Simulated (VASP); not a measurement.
# InAg3 (P-6m2) in VASP: further runs

Aim: see how the results for InAg3 move with the level of theory and the settings. Levels: PBEsol, LDA. Tasks: single point.

All numbers are computed with VASP 6.6.1; they aren't measurements. Logs are shortened: lines on timing, memory, paths and dates and some standing lists are left out, and cuts for length are marked.

## 1. Starting point

Symmetry: P-6m2, No. 187, hexagonal system. The conventional cell has a = 3.086 Å, b = 3.086 Å, c = 9.473 Å, α = 90.00°, β = 90.00°, γ = 120.00°. In (site symmetry -6m2) has 6 Ag at 2.99 Å and 6 In at 3.09 Å as nearest neighbours. Ag (site symmetry 3m) has 9 Ag at 2.94 to 3.09 Å and 3 In at 2.99 Å as nearest neighbours. Ag (site symmetry -6m2) has 12 Ag at 2.94 to 3.09 Å as nearest neighbours.

The cell comes from a database or a generator and needn't be the stable form of this composition.

## 2. Single point, PBEsol (volume scaled by 1.04)

Input file INCAR:

```
SYSTEM = InAg3
ALGO     = Normal         ! electronic algorithm
EDIFF    = 1E-6           ! SCF threshold, eV
ENCUT    = 520            ! plane-wave cutoff, eV
GGA      = PS             ! functional
ISIF     = 2              ! what is computed and relaxed
ISMEAR   = -1             ! smearing method
LASPH    = .TRUE.         ! aspherical terms in the spheres
LCHARG   = .FALSE.        ! write CHGCAR
LREAL    = .FALSE.        ! projectors in reciprocal space
LWAVE    = .FALSE.        ! write WAVECAR
NBANDS   = 31             ! bands
NELM     = 100            ! most SCF steps
PREC     = Accurate       ! precision mode
SIGMA    = 0.05           ! smearing width, eV
```

Input file KPOINTS:

```
k-points
0
G
  10 10 3
  0 0 0
```

Input file POSCAR:

```
InAg3
1.0
    3.1261193406      0.0000000000      0.0000000000
   -1.5630596704      2.7072987642      0.0000000000
    0.0000000000      0.0000000000      9.5979214407
In Ag
1 3
Direct
    0.0000000000      0.0000000000      0.0000000000
    0.3333333333      0.6666666667      0.7468050000
    0.3333333333      0.6666666667      0.2531950000
    0.0000000000      0.0000000000      0.5000000000
```

Potentials or basis: VASP PAW PBE potentials, release 64 (In_d, Ag).

Command:

```bash
> cat potpaw_PBE.64/In_d/POTCAR potpaw_PBE.64/Ag/POTCAR > POTCAR
> mpirun -np 1 vasp_std > vasp.out
```

OUTCAR:

```text
SYSTEM = InAg3
   EDIFF = 1E-6
   ENCUT = 520
   GGA = PS
   ISIF = 2
   ISMEAR = -1
   LASPH = .TRUE.
   LREAL = .FALSE.
   NELM = 100
   PREC = Accurate

 ion  position               nearest neighbor table
   1  0.000  0.000  0.000-   2 3.03   3 3.03   2 3.03   3 3.03   2 3.03   3 3.03
   2  0.333  0.667  0.747-   4 2.98   4 2.98   4 2.98   1 3.03   1 3.03   1 3.03
   3  0.333  0.667  0.253-   4 2.98   4 2.98   4 2.98   1 3.03   1 3.03   1 3.03
   4  0.000  0.000  0.500-   2 2.98   3 2.98   2 2.98   3 2.98   2 2.98   3 2.98

  LATTYP: Found a hexagonal cell.
 ALAT       =     3.1261193406
 C/A-ratio  =     3.0702351366

  Lattice vectors:

 A1 = (   3.1261193406,   0.0000000000,   0.0000000000)
 A2 = (  -1.5630596704,   2.7072987642,   0.0000000000)
 A3 = (   0.0000000000,   0.0000000000,   9.5979214407)

Analysis of symmetry for initial positions (statically):
=====================================================================
 Subroutine PRICEL returns:
 Original cell was already a primitive cell.

 Routine SETGRP: Setting up the symmetry group for a
 hexagonal supercell.

 Subroutine GETGRP returns: Found 12 space group operations
 (whereof 12 operations were pure point group operations)
 out of a pool of 24 trial point group operations.

The static configuration has the point symmetry D_3h.

Analysis of symmetry for dynamics (positions and initial velocities):
=====================================================================
 Subroutine PRICEL returns:
 Original cell was already a primitive cell.

 Routine SETGRP: Setting up the symmetry group for a
 hexagonal supercell.

 Subroutine GETGRP returns: Found 12 space group operations
 (whereof 12 operations were pure point group operations)
 out of a pool of 24 trial point group operations.

The dynamic configuration has the point symmetry D_3h.

 Subroutine INISYM returns: Found 12 space group operations
 (whereof 12 operations are pure point group operations),
 and found     1 'primitive' translations

----------------------------------------------------------------------------------------

                                     Primitive cell

  volume of cell :      81.2305

  direct lattice vectors                    reciprocal lattice vectors
     3.126119341  0.000000000  0.000000000     0.319885421  0.184685934  0.000000000
    -1.563059670  2.707298764  0.000000000     0.000000000  0.369371867  0.000000000
     0.000000000  0.000000000  9.597921441     0.000000000  0.000000000  0.104189225

  length of vectors
     3.126119341  3.126119341  9.597921441     0.369371867  0.369371867  0.104189225

  position of ions in fractional coordinates (direct lattice)
     0.000000000  0.000000000  0.000000000
     0.333333333  0.666666667  0.746805000
     0.333333333  0.666666667  0.253195000
     0.000000000  0.000000000  0.500000000

  ion indices of the primitive-cell ions
   primitive index   ion index
                 1           1
                 2           2
                 3           3
                 4           4

----------------------------------------------------------------------------------------

 KPOINTS: k-points

Automatic generation of k-mesh.
 Grid dimensions read from file:
 generate k-points for:   10   10    3

 Generating k-lattice:

  Cartesian coordinates                     Fractional coordinates (reciprocal lattice)
     0.031988542  0.018468593  0.000000000     0.100000000  0.000000000  0.000000000
     0.000000000  0.036937187  0.000000000     0.000000000  0.100000000  0.000000000
     0.000000000  0.000000000  0.034729742     0.000000000  0.000000000  0.333333333

  Length of vectors
     0.036937187  0.036937187  0.034729742

  Shift w.r.t. Gamma in fractional coordinates (k-lattice)
     0.000000000  0.000000000  0.000000000

 Subroutine IBZKPT returns following result:
 ===========================================

 Found     28 irreducible k-points:

 Following reciprocal coordinates:
            Coordinates               Weight
  0.000000  0.000000  0.000000      1.000000
  0.100000 -0.000000  0.000000      6.000000
  0.200000 -0.000000  0.000000      6.000000
  0.300000  0.000000  0.000000      6.000000
  0.400000  0.000000  0.000000      6.000000
  0.500000  0.000000  0.000000      3.000000
[... 16 lines left out ...]
  0.300000  0.100000  0.333333     24.000000
  0.400000  0.100000  0.333333     24.000000
 [... further k-points ...]
   k-points           NKPTS =     28   k-points in BZ     NKDIM =     28   number of bands    NBANDS=     31
   number of dos      NEDOS =    301   number of ions     NIONS =      4
   total plane-waves  NPLWV =  41472
   dimension x,y,z NGX =    24 NGY =   24 NGZ =   72
   dimension x,y,z NGXF=    48 NGYF=   48 NGZF=  144
   ions per type =               1   3
   NGX,Y,Z   is equivalent  to a cutoff of  12.76, 12.76, 12.47 a.u.
   NGXF,Y,Z  is equivalent  to a cutoff of  25.53, 25.53, 24.94 a.u.
 SYSTEM =  InAg3
   PREC   = accura    normal or accurate (medium, high low for compatibility)
   ISTART =      0    job   : 0-new  1-cont  2-samecut
   ICHARG =      2    charge: 1-file 2-atom 10-const
   ISPIN  =      1    spin polarized calculation?
   LNONCOLLINEAR =      F non collinear calculations
   LSORBIT =      F    spin-orbit coupling
   LASPH  =      T    aspherical Exc in radial PAW
   ENCUT  =  520.0 eV  38.22 Ry    6.18 a.u.   5.81  5.81 17.85*2*pi/ulx,y,z
   NELM   =    100;   NELMIN=  2; NELMDL= -5     # of ELM steps
   EDIFF  = 0.1E-05   stopping-criterion for ELM
   LREAL  =      F    real-space projection
   EDIFFG = 0.1E-04   stopping-criterion for IOM
   NSW    =      0    number of steps for IOM
   IBRION =     -1    ionic relax: 0-MD 1-quasi-New 2-CG
   NFREE  =      0    steps in history (QN), initial steepest desc. (CG)
   ISIF   =      2    stress and relaxation
   ISYM   =      2    0-nonsym 1-usesym 2-fastsym
   POTIM  = 0.5000    time-step for ionic-motion
   TEBEG  =    0.0;   TEEND  =   0.0 temperature during run
   PSTRESS=    0.0 pullay stress
   NELECT =      46.0000    total number of electrons
   NUPDOWN=      -1.0000    fix difference up-down
   EMIN   =  10.00;   EMAX   =-10.00  energy-range for DOS
   EFERMI =   0.00;   METHOD = LEGACY
   ISMEAR =    -1;   SIGMA  =   0.05  broadening in eV -4-tet -1-fermi 0-gaus
   EFERMI_NEDOS =   21; number of points for ismear=-14 and -15
   IALGO  =     38    algorithm
   IMIX   =      4    mixing-type and parameters
     AMIX     =   0.40;   BMIX     =  1.00
     AMIX_MAG =   1.60;   BMIX_MAG =  1.00
  volume/ion in A,a.u.               =      20.31       137.04
  Fermi-wavevector in a.u.,A,eV,Ry     =   1.354423  2.559489 24.959383  1.834463
  Thomas-Fermi vector in A             =   2.481596
   LORBIT       =      0    0 simple, 1 ext, 2 COOP (PROOUT), +10 PAW based schemes
   GGA     = PS    functional components
   LHFCALC =     F    Hartree Fock is set to
   AEXX    =    0.0000 exact exchange contribution
   IVDW    =     0    specifies the selected vdW correction
   LEPSILON=     F    determine dielectric tensor
   LRPA    =     F    only Hartree local field effects (RPA)
 non-spin polarized calculation
  energy-cutoff  :      520.00
  volume of cell :       81.23
 maximum number of plane-waves:      2203
 NGX is ok and might be reduce to    24
   NGX = 11   NGY = 11   NGZ = 35

 number of electron      46.0000006 magnetization

 Free energy of the ion-electron system (eV)
  ---------------------------------------------------
  ext. energy  EPLUGINS =         0.00000000
  ---------------------------------------------------
  free energy    TOTEN  =       -12.56523762 eV

  energy without entropy =      -12.55655184  energy(sigma->0) =      -12.56089473

 E-fermi :   7.2777     XC(G=0): -11.4818

 val. band max:        7.2666457102   @ k =   0.2000   0.1000   0.3333
 cond. band min:       7.3140460895   @ k =   0.4000   0.0000   0.0000
 fundamental gap:      0.0474003793
 Fermi energy:         7.2777118712

 k-point     1 :       0.0000    0.0000    0.0000
  band No.  band energies     occupation
      1      -7.6006      2.00000
      2      -7.5493      2.00000
      3      -7.5493      2.00000
      4      -7.1990      2.00000
      5      -7.1990      2.00000
      6      -2.0371      2.00000
[... 23 lines left out ...]
     30      19.5781      0.00000
     31      21.3038      0.00000

 k-point     2 :       0.1000   -0.0000    0.0000
  band No.  band energies     occupation
      1      -7.5868      2.00000
      2      -7.5426      2.00000
      3      -7.5050      2.00000
      4      -7.2328      2.00000
      5      -7.2058      2.00000
      6      -1.8339      2.00000
[... 23 lines left out ...]
     30      19.0398      0.00000
     31      20.1866      0.00000

 k-point     3 :       0.2000   -0.0000    0.0000
  band No.  band energies     occupation
      1      -7.6386      2.00000
      2      -7.4415      2.00000
      3      -7.3869      2.00000
      4      -7.3186      2.00000
      5      -7.2235      2.00000
      6      -1.2218      2.00000
[... 23 lines left out ...]
     30      17.6772      0.00000
     31      17.7285      0.00000

 k-point     4 :       0.3000    0.0000    0.0000
  band No.  band energies     occupation
      1      -7.7111      2.00000
      2      -7.4202      2.00000
      3      -7.3169      2.00000
      4      -7.2453      2.00000
      5      -7.2368      2.00000
      6      -0.2217      2.00000
[... 23 lines left out ...]
     30      17.9278      0.00000
     31      18.0060      0.00000

 k-point     5 :       0.4000    0.0000    0.0000
  band No.  band energies     occupation
      1      -7.7706      2.00000
      2      -7.4990      2.00000
      3      -7.2629      2.00000
      4      -7.2219      2.00000
      5      -7.1118      2.00000
      6       0.9847      2.00000
[... 23 lines left out ...]
     30      15.9025      0.00000
     31      16.3254      0.00000
[... 542 lines left out ...]
     30      18.4405      0.00000
     31      19.8411      0.00000

 k-point    22 :       0.2000    0.1000    0.3333
  band No.  band energies     occupation
      1      -7.6358      2.00000
      2      -7.4390      2.00000
      3      -7.3777      2.00000
      4      -7.2615      2.00000
      5      -7.2460      2.00000
      6      -0.6042      2.00000
[... 23 lines left out ...]
     30      16.8984      0.00000
     31      17.0960      0.00000

 k-point    23 :       0.3000    0.1000    0.3333
  band No.  band energies     occupation
      1      -7.6975      2.00000
      2      -7.4612      2.00000
      3      -7.3073      2.00000
      4      -7.2719      2.00000
      5      -7.1541      2.00000
      6       0.5200      2.00000
[... 23 lines left out ...]
     30      15.6945      0.00000
     31      15.9100      0.00000

 k-point    24 :       0.4000    0.1000    0.3333
  band No.  band energies     occupation
      1      -7.7364      2.00000
      2      -7.5110      2.00000
      3      -7.2879      2.00000
      4      -7.2077      2.00000
      5      -7.1070      2.00000
      6       1.5094      2.00000
[... 23 lines left out ...]
     30      15.1011      0.00000
     31      15.5258      0.00000

 [... further k-points ...]
[... 5 lines left out ...]
  --------------------------------------------------------------------------------------
  -------------------------------------------------------------------------------------
  Total       -3.9992338     -3.9992338     -4.2538367      0.0000000      0.0000000      0.0000000
  in kB      -78.8802813    -78.8802813    -83.9020306      0.0000000      0.0000000      0.0000000
  external PRESSURE =     -80.5541978 kB  Pullay stress =       0.0000000 kB

 VOLUME and BASIS-vectors are now :
 -----------------------------------------------------------------------------
  energy-cutoff  :      520.00
  volume of cell :       81.23
      direct lattice vectors                 reciprocal lattice vectors
     3.126119341  0.000000000  0.000000000     0.319885421  0.184685934  0.000000000
    -1.563059670  2.707298764  0.000000000     0.000000000  0.369371867  0.000000000
     0.000000000  0.000000000  9.597921441     0.000000000  0.000000000  0.104189225

 POSITION                                       TOTAL-FORCE (eV/Angst)
 -----------------------------------------------------------------------------------
      0.00000      0.00000      0.00000         0.000000      0.000000      0.000000
     -0.00000      1.80487      7.16778        -0.000000      0.000000     -0.188792
     -0.00000      1.80487      2.43015         0.000000     -0.000000      0.188792
      0.00000      0.00000      4.79896         0.000000      0.000000      0.000000
 -----------------------------------------------------------------------------------
    total drift:                               -0.000000      0.000000     -0.000000

  FREE ENERGIE OF THE ION-ELECTRON SYSTEM (eV)
  ---------------------------------------------------
  free  energy   TOTEN  =       -12.5652376221 eV

  energy  without entropy=      -12.5565518383  energy(sigma->0) =      -12.56089473
```

Wall time 50 s (1 thread of Intel Xeon Platinum 8488C (Sapphire Rapids), shared host); peak memory 0.22 GiB.

Results:

```yaml
Free_energy: -12.5652 eV
Pressure: -8.1 GPa
Largest_force: 0.189 eV/Å
Band_gap_on_the_k_mesh: none (metal or under the smearing width)
```

Forces on the atoms (eV/Å):
```
In   0.000  0.000  0.000
Ag   0.000  0.000 -0.189
Ag   0.000  0.000  0.189
Ag   0.000  0.000  0.000
```

Caveat: the PAW data sets were made with another functional, which shifts forces and pressure a little.

## 3. Single point, PBEsol (volume scaled by 1.06)

Input file INCAR:

```
SYSTEM = InAg3
PREC = Accurate
ENCUT = 520
EDIFF = 1E-6
ISMEAR = -1
SIGMA = 0.05
LREAL = .FALSE.
LASPH = .TRUE.
NELM = 80
ALGO = Fast
ISIF = 2
LWAVE = .FALSE.
LCHARG = .FALSE.
GGA = PS
NBANDS = 31
```

Input file KPOINTS:

```
Automatic mesh
0
G
  10 10 3
  0 0 0
```

Input file POSCAR:

```
InAg3
1.0
    3.1460314656      0.0000000000      0.0000000000
   -1.5730157329      2.7245431703      0.0000000000
    0.0000000000      0.0000000000      9.6590563465
In Ag
1 3
Direct
    0.0000000000      0.0000000000      0.0000000000
    0.3333333333      0.6666666667      0.7468050000
    0.3333333333      0.6666666667      0.2531950000
    0.0000000000      0.0000000000      0.5000000000
```

Potentials or basis: VASP PAW PBE potentials, release 64 (In_d, Ag).

Command:

```bash
> cat potpaw_PBE.64/In_d/POTCAR potpaw_PBE.64/Ag/POTCAR > POTCAR
> mpirun -np 1 vasp_std > vasp.out
```

Run time: 66 s. Hardware: 1 thread of Intel Xeon Platinum 8488C (Sapphire Rapids), shared host; peak memory 0.23 GiB.

The run converged. Its results:

| Item | Value |
| --- | --- |
| Free energy | -12.4835 eV |
| Pressure | -8.9 GPa |
| Largest force | 0.191 eV/Å |
| Band gap on the k mesh | none (metal or under the smearing width) |

Forces on the atoms (eV/Å):
```
In   0.000  0.000  0.000
Ag   0.000  0.000 -0.191
Ag   0.000  0.000  0.191
Ag   0.000  0.000  0.000
```

Stress tensor (GPa, compression positive):
```
-8.70  0.00  0.00
 0.00 -8.70  0.00
 0.00  0.00 -9.29
```

Levels at points of the mesh, in eV from the Fermi level:
```
           k point  band 19  band 20  band 21  band 22  band 23  band 24  band 25  band 26  band 27  band 28
(0.00, 0.00, 0.00)    -3.90    -3.53    -3.53    -3.12    -3.12    -0.77     1.63     9.39     9.49    11.25
(0.50, 0.00, 0.00)    -3.09    -2.88    -2.47    -2.07    -0.04     0.51     1.63     2.18     5.15     5.47
```

Caveat: the PAW data sets were made with another functional, which shifts forces and pressure a little.

## 4. Single point, LDA

Input file INCAR:

```
PREC = Accurate
ENCUT = 520
EDIFF = 1E-6
ISMEAR = -1
SIGMA = 0.05
LREAL = F
LASPH = T
NELM = 60
ALGO = Normal
ISIF = 2
LWAVE = F
LCHARG = F
NBANDS = 31
```

Input file KPOINTS:

```
regular mesh
0
Gamma
  10 10 3
```

Input file POSCAR:

```
InAg3
1.0
    3.0855157923      0.0000000000      0.0000000000
   -1.5427578962      2.6721350599      0.0000000000
    0.0000000000      0.0000000000      9.4732590000
In Ag
1 3
Direct
    0.0000000000      0.0000000000      0.0000000000
    0.3333333333      0.6666666667      0.7468050000
    0.3333333333      0.6666666667      0.2531950000
    0.0000000000      0.0000000000      0.5000000000
```

Potentials or basis: VASP PAW LDA potentials, release 64 (In_d, Ag).

Command:

```bash
> cat potpaw_LDA.64/In_d/POTCAR potpaw_LDA.64/Ag/POTCAR > POTCAR
> mpirun -np 1 vasp_std > vasp.out
```

Run time: 36 s. Hardware: 1 thread of Intel Xeon Platinum 8488C (Sapphire Rapids), shared host; peak memory 0.2 GiB.

It converged, with:

```yaml
Free_energy: -14.1929 eV
Pressure: -9.3 GPa
Largest_force: 0.217 eV/Å
Band_gap_on_the_k_mesh: none (metal or under the smearing width)
```

Forces on the atoms (eV/Å):
```
In   0.000  0.000  0.000
Ag   0.000  0.000 -0.217
Ag   0.000  0.000  0.217
Ag   0.000  0.000  0.000
```

Stress tensor (GPa, compression positive):
```
-9.03  0.00  0.00
 0.00 -9.03  0.00
 0.00  0.00 -9.72
```

Levels at points of the mesh, in eV from the Fermi level:
```
           k point  band 20  band 21  band 22  band 23  band 24  band 25  band 26  band 27
(0.00, 0.00, 0.00)    -3.64    -3.64    -3.19    -3.19    -0.93     1.77     9.77     9.85
(0.50, 0.00, 0.00)    -2.92    -2.51    -2.13    -0.15     0.47     1.73     2.31     5.33
```

## 5. Overview

| level | potentials or basis | cell | gap on the mesh (eV) | pressure (GPa) | largest force (eV/Å) |
| --- | --- | --- | --- | --- | --- |
| PBEsol | VASP PAW PBE potentials, release 64 (In_d, Ag) | volume scaled by 1.04 | none | -8.1 | 0.19 |
| PBEsol | VASP PAW PBE potentials, release 64 (In_d, Ag) | volume scaled by 1.06 | none | -8.9 | 0.19 |
| LDA | VASP PAW LDA potentials, release 64 (In_d, Ag) | as given | none | -9.3 | 0.22 |

Alike in all rows: task single point; no spin polarisation; k mesh 10 × 10 × 3; cutoff (eV) 520; smearing fermi-dirac 0.05 eV.

Caveats: the PAW data sets were made with another functional, which shifts forces and pressure a little (some runs).

Total energies depend on the potentials used, so only differences within one code and one set of settings carry meaning.
